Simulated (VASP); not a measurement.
# Te2Au (P-3m1) in VASP: single point with PBEsol

Aim: the single point of Te2Au with PBEsol.

All numbers are computed with VASP 6.6.1; they aren't measurements. Logs are shortened: lines on timing, memory, paths and dates and some standing lists are left out, and cuts for length are marked.

### Step 1. The cell of the first run

The structure is trigonal, space group P-3m1 (No. 164). The conventional cell has a = 4.149 Å, b = 4.149 Å, c = 5.071 Å, α = 90.00°, β = 90.00°, γ = 120.00°. Within 3.8 Å of Te (site symmetry 3m) lie 3 Au at 2.81 Å and 6 Te at 3.21 to 3.79 Å. Au (site symmetry -3m) has 6 Te at 2.81 Å within 3.7 Å.

### Step 2. Single point, PBEsol

Input file INCAR:

```
PREC = Accurate
ENCUT = 500
EDIFF = 1E-6
ISMEAR = 0
SIGMA = 0.1
LREAL = F
LASPH = T
NELM = 120
ALGO = Normal
ISIF = 2
LWAVE = F
LCHARG = F
GGA = PS
NBANDS = 18
GGA_COMPAT = F
```

Input file KPOINTS:

```
Automatic mesh
0
Gamma
  12 12 8
```

Input file POSCAR:

```
Te2Au
1.0
    3.5930434850     -2.0744462309      0.0011876761
    3.5930434850      2.0744462309      0.0011876761
   -0.0016887108      0.0000000000      5.0709545441
Te Au
2 1
Direct
    0.6666602949      0.6666602949      0.2894711407
    0.3333397051      0.3333397051      0.7105288593
    0.0000000000      0.0000000000      0.0000000000
```

Potentials or basis: VASP PAW PBE potentials, release 64 (Te, Au).

On the command line:

```console
$ cat potpaw_PBE.64/Te/POTCAR potpaw_PBE.64/Au/POTCAR > POTCAR
$ mpirun -np 1 vasp_std > vasp.out
```

OUTCAR:

```text
PREC = Accurate
   ENCUT = 500
   EDIFF = 1E-6
   ISMEAR = 0
   LREAL = F
   LASPH = T
   NELM = 120
   ISIF = 2
   GGA = PS

 ion  position               nearest neighbor table
   1  0.667  0.667  0.289-   3 2.81   3 2.81   3 2.81   2 3.21   2 3.21   2 3.21
   2  0.333  0.333  0.711-   3 2.81   3 2.81   3 2.81   1 3.21   1 3.21   1 3.21
   3  0.000  0.000  0.000-   1 2.81   1 2.81   2 2.81   2 2.81   1 2.81   2 2.81

  LATTYP: Found a hexagonal cell.
 ALAT       =     4.1488902204
 C/A-ratio  =     1.2222436738

  Lattice vectors:

 A1 = (  -3.5930434850,  -2.0744462309,  -0.0011876761)
 A2 = (   3.5930434850,  -2.0744462309,   0.0011876761)
 A3 = (  -0.0016887108,   0.0000000000,   5.0709545441)

Analysis of symmetry for initial positions (statically):
=====================================================================
 Subroutine PRICEL returns:
 Original cell was already a primitive cell.

 Routine SETGRP: Setting up the symmetry group for a
 hexagonal supercell.

 Subroutine GETGRP returns: Found  4 space group operations
 (whereof  4 operations were pure point group operations)
 out of a pool of 24 trial point group operations.

The static configuration has the point symmetry C_2h.

Analysis of symmetry for dynamics (positions and initial velocities):
=====================================================================
 Subroutine PRICEL returns:
 Original cell was already a primitive cell.

 Routine SETGRP: Setting up the symmetry group for a
 hexagonal supercell.

 Subroutine GETGRP returns: Found  4 space group operations
 (whereof  4 operations were pure point group operations)
 out of a pool of 24 trial point group operations.

The dynamic configuration has the point symmetry C_2h.

 Subroutine INISYM returns: Found  4 space group operations
 (whereof  4 operations are pure point group operations),
 and found     1 'primitive' translations

----------------------------------------------------------------------------------------

                                     Primitive cell

  volume of cell :      75.5935

  direct lattice vectors                    reciprocal lattice vectors
     3.593043485 -2.074446231  0.001187676     0.139157777 -0.241028180  0.000046342
     3.593043485  2.074446231  0.001187676     0.139157777  0.241028180  0.000046342
    -0.001688711  0.000000000  5.070954544    -0.000065185  0.000000000  0.197201509

  length of vectors
     4.148890220  4.148890220  5.070954825     0.278315420  0.278315420  0.197201520

  position of ions in fractional coordinates (direct lattice)
     0.666660295  0.666660295  0.289471141
     0.333339705  0.333339705  0.710528859
     0.000000000  0.000000000  0.000000000

  ion indices of the primitive-cell ions
   primitive index   ion index
                 1           1
                 2           2
                 3           3

----------------------------------------------------------------------------------------

 KPOINTS: Automatic mesh

Automatic generation of k-mesh.
 Grid dimensions read from file:
 generate k-points for:   12   12    8

 Generating k-lattice:

  Cartesian coordinates                     Fractional coordinates (reciprocal lattice)
     0.011596481 -0.020085682  0.000003862     0.083333333 -0.000000000  0.000000000
     0.011596481  0.020085682  0.000003862    -0.000000000  0.083333333  0.000000000
    -0.000008148  0.000000000  0.024650189    -0.000000000 -0.000000000  0.125000000

  Length of vectors
     0.023192952  0.023192952  0.024650190

  Shift w.r.t. Gamma in fractional coordinates (k-lattice)
     0.000000000  0.000000000  0.000000000

 Subroutine IBZKPT returns following result:
 ===========================================

 Found    320 irreducible k-points:

 Following reciprocal coordinates:
            Coordinates               Weight
  0.000000  0.000000  0.000000      1.000000
  0.083333 -0.000000  0.000000      4.000000
  0.083333  0.083333  0.000000      2.000000
  0.166667 -0.000000  0.000000      4.000000
  0.166667  0.166667  0.000000      2.000000
  0.250000 -0.000000  0.000000      4.000000
[... 16 lines left out ...]
  0.333333  0.416667 -0.000000      4.000000
 -0.083333  0.333333 -0.000000      4.000000
 [... further k-points ...]
   k-points           NKPTS =    320   k-points in BZ     NKDIM =    320   number of bands    NBANDS=     18
   number of dos      NEDOS =    301   number of ions     NIONS =      3
   total plane-waves  NPLWV =  36000
   dimension x,y,z NGX =    30 NGY =   30 NGZ =   40
   dimension x,y,z NGXF=    60 NGYF=   60 NGZF=   80
   ions per type =               2   1
   NGX,Y,Z   is equivalent  to a cutoff of  12.02, 12.02, 13.11 a.u.
   NGXF,Y,Z  is equivalent  to a cutoff of  24.04, 24.04, 26.23 a.u.
 SYSTEM =  unknown system
   PREC   = accura    normal or accurate (medium, high low for compatibility)
   ISTART =      0    job   : 0-new  1-cont  2-samecut
   ICHARG =      2    charge: 1-file 2-atom 10-const
   ISPIN  =      1    spin polarized calculation?
   LNONCOLLINEAR =      F non collinear calculations
   LSORBIT =      F    spin-orbit coupling
   LASPH  =      T    aspherical Exc in radial PAW
   ENCUT  =  500.0 eV  36.75 Ry    6.06 a.u.   7.56  7.56  9.25*2*pi/ulx,y,z
   NELM   =    120;   NELMIN=  2; NELMDL= -5     # of ELM steps
   EDIFF  = 0.1E-05   stopping-criterion for ELM
   LREAL  =      F    real-space projection
   EDIFFG = 0.1E-04   stopping-criterion for IOM
   NSW    =      0    number of steps for IOM
   IBRION =     -1    ionic relax: 0-MD 1-quasi-New 2-CG
   NFREE  =      0    steps in history (QN), initial steepest desc. (CG)
   ISIF   =      2    stress and relaxation
   ISYM   =      2    0-nonsym 1-usesym 2-fastsym
   POTIM  = 0.5000    time-step for ionic-motion
   TEBEG  =    0.0;   TEEND  =   0.0 temperature during run
   PSTRESS=    0.0 pullay stress
   NELECT =      23.0000    total number of electrons
   NUPDOWN=      -1.0000    fix difference up-down
   EMIN   =  10.00;   EMAX   =-10.00  energy-range for DOS
   EFERMI =   0.00;   METHOD = LEGACY
   ISMEAR =     0;   SIGMA  =   0.10  broadening in eV -4-tet -1-fermi 0-gaus
   EFERMI_NEDOS =   21; number of points for ismear=-14 and -15
   IALGO  =     38    algorithm
   IMIX   =      4    mixing-type and parameters
     AMIX     =   0.40;   BMIX     =  1.00
     AMIX_MAG =   1.60;   BMIX_MAG =  1.00
  volume/ion in A,a.u.               =      25.20       170.04
  Fermi-wavevector in a.u.,A,eV,Ry     =   1.101090  2.080758 16.495679  1.212398
  Thomas-Fermi vector in A             =   2.237511
   LORBIT       =      0    0 simple, 1 ext, 2 COOP (PROOUT), +10 PAW based schemes
   GGA     = PS    functional components
   LHFCALC =     F    Hartree Fock is set to
   AEXX    =    0.0000 exact exchange contribution
   IVDW    =     0    specifies the selected vdW correction
   LEPSILON=     F    determine dielectric tensor
   LRPA    =     F    only Hartree local field effects (RPA)
 non-spin polarized calculation
 Gauss-broadening in eV      SIGMA  =   0.10
  energy-cutoff  :      500.00
  volume of cell :       75.59
 maximum number of plane-waves:      1946
   NGX = 15   NGY = 15   NGZ = 19

 number of electron      23.0000004 magnetization

 Free energy of the ion-electron system (eV)
  ---------------------------------------------------
  ext. energy  EPLUGINS =         0.00000000
  ---------------------------------------------------
  free energy    TOTEN  =       -11.28839441 eV

  energy without entropy =      -11.28154419  energy(sigma->0) =      -11.28496930

 E-fermi :   7.9954     XC(G=0): -10.5988

 val. band max:        7.9805117037   @ k =  -0.2500   0.2500   0.0000
 cond. band min:       7.9992306814   @ k =   0.1667   0.0833  -0.0000
 fundamental gap:      0.0187189777
 Fermi energy:         7.9953963655

 k-point     1 :       0.0000    0.0000    0.0000
  band No.  band energies     occupation
      1      -5.7307      2.00000
      2      -2.1106      2.00000
      3       1.4129      2.00000
      4       2.1078      2.00000
      5       2.1079      2.00000
      6       3.3215      2.00000
[... 10 lines left out ...]
     17      13.8366      0.00000
     18      16.7948      0.00000

 k-point     2 :       0.0833   -0.0000    0.0000
  band No.  band energies     occupation
      1      -5.6630      2.00000
      2      -2.1643      2.00000
      3       1.4907      2.00000
      4       2.1380      2.00000
      5       2.1929      2.00000
      6       3.2961      2.00000
[... 10 lines left out ...]
     17      13.9212      0.00000
     18      15.9311      0.00000

 k-point     3 :       0.0833    0.0833    0.0000
  band No.  band energies     occupation
      1      -5.6630      2.00000
      2      -2.1643      2.00000
      3       1.4907      2.00000
      4       2.1379      2.00000
      5       2.1929      2.00000
      6       3.2961      2.00000
[... 10 lines left out ...]
     17      13.9215      0.00000
     18      15.9313      0.00000

 k-point     4 :       0.1667   -0.0000    0.0000
  band No.  band energies     occupation
      1      -5.4637      2.00000
      2      -2.3143      2.00000
      3       1.7125      2.00000
      4       2.2224      2.00000
      5       2.4240      2.00000
      6       3.2031      2.00000
[... 375 lines left out ...]
      4       2.3878      2.00000
      5       2.7124      2.00000
      6       3.1662      2.00000
[... 10 lines left out ...]
     17      14.4742      0.00000
     18      15.3212      0.00000

 k-point    23 :       0.3333    0.4167   -0.0000
  band No.  band energies     occupation
      1      -4.4749      2.00000
      2      -2.9974      2.00000
      3       1.8953      2.00000
      4       2.3878      2.00000
      5       2.7123      2.00000
      6       3.1663      2.00000
[... 10 lines left out ...]
     17      14.4743      0.00000
     18      15.3212      0.00000

 k-point    24 :      -0.0833    0.3333   -0.0000
  band No.  band energies     occupation
      1      -4.4750      2.00000
      2      -2.9973      2.00000
      3       1.8951      2.00000
      4       2.3879      2.00000
      5       2.7124      2.00000
      6       3.1662      2.00000
[... 10 lines left out ...]
     17      14.4742      0.00000
     18      15.3210      0.00000

 [... further k-points ...]

------------------------ aborting loop because EDIFF is reached ----------------------------------------

  FORCE on cell =-STRESS in cart. coord.  units (eV):
  Direction    XX          YY          ZZ          XY          YZ          ZX
  --------------------------------------------------------------------------------------
  -------------------------------------------------------------------------------------
  Total        0.1754247      0.1754986      0.1835434      0.0000000      0.0000000      0.0001108
  in kB        3.7180644      3.7196301      3.8901368      0.0000000      0.0000000      0.0023479
  external PRESSURE =       3.7759438 kB  Pullay stress =       0.0000000 kB

 VOLUME and BASIS-vectors are now :
 -----------------------------------------------------------------------------
  energy-cutoff  :      500.00
  volume of cell :       75.59
      direct lattice vectors                 reciprocal lattice vectors
     3.593043485 -2.074446231  0.001187676     0.139157777 -0.241028180  0.000046342
     3.593043485  2.074446231  0.001187676     0.139157777  0.241028180  0.000046342
    -0.001688711  0.000000000  5.070954544    -0.000065185  0.000000000  0.197201509

 POSITION                                       TOTAL-FORCE (eV/Angst)
 -----------------------------------------------------------------------------------
      4.79019      0.00000      1.46948         0.000023      0.000000     -0.001614
      2.39421      0.00000      3.60385        -0.000023      0.000000      0.001614
      0.00000      0.00000      0.00000        -0.000000     -0.000000     -0.000000
 -----------------------------------------------------------------------------------
    total drift:                                0.000000     -0.000000     -0.000000

  FREE ENERGIE OF THE ION-ELECTRON SYSTEM (eV)
  ---------------------------------------------------
  free  energy   TOTEN  =       -11.2883944079 eV

  energy  without entropy=      -11.2815441856  energy(sigma->0) =      -11.28496930
```

It took 8.9 min on 1 thread of Intel Xeon 8259CL, shared host; peak memory 0.51 GiB.

Results:

```yaml
Free_energy: -11.2884 eV
Pressure: 0.4 GPa
Band_gap_on_the_k_mesh: zero (an odd number of electrons rules out a gap without spin polarisation)
```

Caveat: the PAW data sets were made with another functional, which shifts forces and pressure a little; spin-orbit coupling is left out, which moves the levels of the heavy elements; an odd number of electrons without spin polarisation forces a metal; a magnetic or distorted state may lie lower.
